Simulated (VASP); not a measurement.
# SrClF: NMR shieldings, part 5 of 5

Wanted: the shieldings and field gradients at the nuclei of SrClF. The cell has space group P4/nmm. The start is a cell from a database of measured crystal structures.

VASP 6.6.1, plane waves and PAW; the level of theory is named at each step.

So far. Step 2 (Ground state): The cell has a gap of 5.61 eV on this mesh and a pressure of -4.1 GPa, which holds the misfit of the given cell and coordinates with this functional, and any error of cutoff, mesh and data sets. Spin-orbit coupling is left out, which can shift or reorder these edges. Forces of up to 0.19 eV/Å remain in these settings, with PBE data sets under LDA.

### 4. Cell stretched (continued)

Level of this step: chemical shifts by linear response (GIPAW), LDA; plane waves and PAW (Sr_sv, Cl, F) (VASP).

From OUTCAR (step 4):

```text
  LATTYP: Found a simple tetragonal cell.
 ALAT       =     4.1801943842
 C/A-ratio  =     1.6863956955

 Found     30 irreducible k-points:

   ENCUT  =  560.0 eV  41.16 Ry    6.42 a.u.   8.07  8.07 13.60*2*pi/ulx,y,z

   NELECT =      48.0000    total number of electrons

  Total       -4.5311294     -4.5311294     -4.4036381      0.0000000      0.0000000     -0.0000000
  in kB      -58.9343002    -58.9343002    -57.2760797      0.0000000      0.0000000     -0.0000000
  external PRESSURE =     -58.3815600 kB  Pullay stress =       0.0000000 kB

  energy-cutoff  :      560.00
  volume of cell :      123.18
      direct lattice vectors                 reciprocal lattice vectors
     4.180194384  0.000000000  0.000000000     0.239223325  0.000000000  0.000000000
     0.000000000  4.180194384  0.000000000     0.000000000  0.239223325  0.000000000
     0.000000000  0.000000000  7.049461816     0.000000000  0.000000000  0.141854801

 POSITION                                       TOTAL-FORCE (eV/Angst)
 -----------------------------------------------------------------------------------
      2.09010      0.00000      1.42047         0.000000      0.000000     -0.314801
      0.00000      2.09010      5.62900         0.000000      0.000000      0.314801
      2.09010      0.00000      4.53210         0.000000      0.000000      0.071905
      0.00000      2.09010      2.51736        -0.000000     -0.000000     -0.071905
      0.00000      0.00000      0.00000         0.000000      0.000000      0.000000
      2.09010      2.09010      0.00000         0.000000     -0.000000      0.000000
 -----------------------------------------------------------------------------------
    total drift:                                0.000000     -0.000000     -0.000000

 Electric field gradients after diagonalization (V/A^2)
 (convention: |V_zz| > |V_xx| > |V_yy|)
----------------------------------------------------------------------
 ion       V_xx      V_yy      V_zz     asymmetry (V_yy - V_xx)/ V_zz
----------------------------------------------------------------------
   1      -1.447    -1.447     2.894       0.000
   2      -1.447    -1.447     2.894       0.000
   3       7.017     7.017   -14.034       0.000
   4       7.017     7.017   -14.034       0.000
   5      -1.825    -1.825     3.651       0.000
   6      -1.825    -1.825     3.651       0.000
----------------------------------------------------------------------

  ORBITAL MAGNETIC SUSCEPTIBILITY, excluding core contribution
 -------------------------------------------------------------
  Approximate magnetic susceptibility, pGv (10^-6 cm^3/mole)
     1        -94.023282          0.000000          0.000000
     2          0.000000        -94.023282          0.000000
     3          0.000000          0.000000        -92.880237
 -------------------------------------------------------------
  Approximate magnetic susceptibility, vGv (10^-6 cm^3/mole)
     1        -84.652687          0.000000          0.000000
     2          0.000000        -84.652687          0.000000
     3          0.000000          0.000000        -83.193313

  BDIR labels direction of applied magnetic field (i.e. B0)
  For BDIR==1, B0 along x-axis, etc.
  Induced field listed along cartesian directions for each BDIR
 ------------------------------------------------------------------------------------------
                 EXCLUDING G=0 CONTRIBUTION              INCLUDING G=0 CONTRIBUTION
 ------------------------------------------------------------------------------------------
  ion  BDIR            X           Y           Z                X           Y           Z
          (   iso_shield        span        skew ) (   iso_shield        span        skew )
 ------------------------------------------------------------------------------------------
    1     1    2938.2220      0.0000      0.0000        2950.1612      0.0000      0.0000
          2       0.0000   2938.2220      0.0000          -0.0000   2950.1612      0.0000
          3      -0.0000      0.0000   2917.7333          -0.0000      0.0000   2929.5434
          (    2931.3924     20.4887     -1.0000 ) (    2943.2886     20.6178     -1.0000 )

    2     1    2938.2220      0.0000      0.0000        2950.1612      0.0000      0.0000
          2       0.0000   2938.2220      0.0000          -0.0000   2950.1612      0.0000
          3      -0.0000      0.0000   2917.7333          -0.0000      0.0000   2929.5434
          (    2931.3924     20.4887     -1.0000 ) (    2943.2886     20.6178     -1.0000 )

    3     1     781.3237      0.0000      0.0000         793.2629      0.0000     -0.0000
          2       0.0000    781.3237      0.0000          -0.0000    793.2629      0.0000
          3       0.0000     -0.0000    740.7225           0.0000     -0.0000    752.5326
          (     767.7900     40.6012     -1.0000 ) (     779.6861     40.7303     -1.0000 )

    4     1     781.3237      0.0000      0.0000         793.2629      0.0000     -0.0000
          2       0.0000    781.3237     -0.0000          -0.0000    793.2629     -0.0000
          3       0.0000      0.0000    740.7225           0.0000      0.0000    752.5326
          (     767.7900     40.6012     -1.0000 ) (     779.6861     40.7303     -1.0000 )

    5     1     159.1643      0.0000      0.0000         171.1034      0.0000      0.0000
          2      -0.0000    159.1643      0.0000          -0.0000    171.1034      0.0000
          3      -0.0000      0.0000    195.8570          -0.0000      0.0000    207.6671
          (     171.3952     36.6927      1.0000 ) (     183.2913     36.5637      1.0000 )

    6     1     159.1643      0.0000      0.0000         171.1034      0.0000     -0.0000
          2      -0.0000    159.1643      0.0000          -0.0000    171.1034      0.0000
          3       0.0000      0.0000    195.8570           0.0000      0.0000    207.6671
          (     171.3952     36.6927      1.0000 ) (     183.2913     36.5637      1.0000 )
 ------------------------------------------------------------------------------------------

[... 6 parts as in an earlier step ...]

[... 2 further parts left out ...]
```

This step gave:

| Item | Value |
| --- | --- |
| free energy (TOTEN) | -32.88 eV |
| Fermi energy | 0.0432 eV |
| pressure | -5.838 GPa |
| gap on the k-mesh | 5.533 eV |
| least direct gap on the k-mesh | 5.533 eV |

Valence and core; the G = 0 term is that of a spherical sample. NMR shielding, by row:

| atom | isotropic shielding (ppm) | span (ppm) | skew | isotropic shielding without the G = 0 term (ppm) |
| --- | --- | --- | --- | --- |
| Sr1 | 2943 | 20.62 | -1 | 2931 |
| Sr2 | 2943 | 20.62 | -1 | 2931 |
| Cl3 | 779.7 | 40.73 | -1 | 767.8 |
| Cl4 | 779.7 | 40.73 | -1 | 767.8 |
| F5 | 183.3 | 36.56 | 1 | 171.4 |
| F6 | 183.3 | 36.56 | 1 | 171.4 |

Ordered as |Vzz| ≥ |Vxx| ≥ |Vyy|, the program's way. Electric field gradients, by row:

```
atom  Vxx (V/Å²)  Vyy (V/Å²)  Vzz (V/Å²)  asymmetry
 Sr1      -1.447      -1.447       2.894          0
 Sr2      -1.447      -1.447       2.894          0
 Cl3       7.017       7.017      -14.03          0
 Cl4       7.017       7.017      -14.03          0
  F5      -1.825      -1.825       3.651          0
  F6      -1.825      -1.825       3.651          0
```

Against the first shielding run the largest change is +29.6 ppm, on Sr1.

### 5. Summary of results

- Sr, isotropic shielding: 2913.7 ppm
- Cl, isotropic shielding: 771 ppm
- F, isotropic shielding: 177.8 ppm

In words: At LDA, in the first shielding run, the isotropic shieldings are Sr 2913.7 ppm; Cl 771 ppm; F 177.8 ppm. In the first shielding run the widest tensor is that of Cl3, with a span (largest less smallest principal value) of 47.0 ppm. The largest field gradient of that run is Vzz = -14.5 V/Å² at Cl3. Shifts were not obtained, since a shift is the shielding of a reference compound, computed alike, less these values. The G = 0 term is the part set by the sample's shape, taken here for a sphere. Spin-orbit effects on the shifts of and near heavy atoms are left out. No finer mesh was run, so convergence in it isn't shown. VASP's guide advises NLSPLINE for shieldings, which this input doesn't set; the effect wasn't tested. The cell has space group P4/nmm. The given cell is kept, although it stands at -4.1 GPa at LDA and ENCUT = 560 eV, which holds the mismatch of the given cell with this functional, any error of the entry itself and any basis-set error. The atoms weren't relaxed and carry forces of up to 0.19 eV/Å at LDA in the first shielding run, so the numbers belong to the given coordinates, and a relaxation would change them.

Run times and hardware (VASP, LDA, SrClF, 6 atoms, k-mesh 6×6×4), all on 2 MPI ranks of AMD EPYC 7R43 (Zen 3), shared host:

| run | cutoff | runs | wall time |
| --- | --- | --- | --- |
| SCF | 520 eV | 1 | 54 s |
| NMR shieldings and field gradients | 560 eV | 2 | 24 to 25 min each |

[Lines on the potential files, build, host, timing and source positions are cut from VASP's logs without a mark.]

[Logs are printed without paths, hosts, clocks, repeated set-up lines and the standing remarks that a program may print on its own settings, such as how far it seeks lower states.]

[Hosts, paths, dates, database ids (printed as entryN), source tags and the programs' standing remarks are cut or masked in the printed files.]
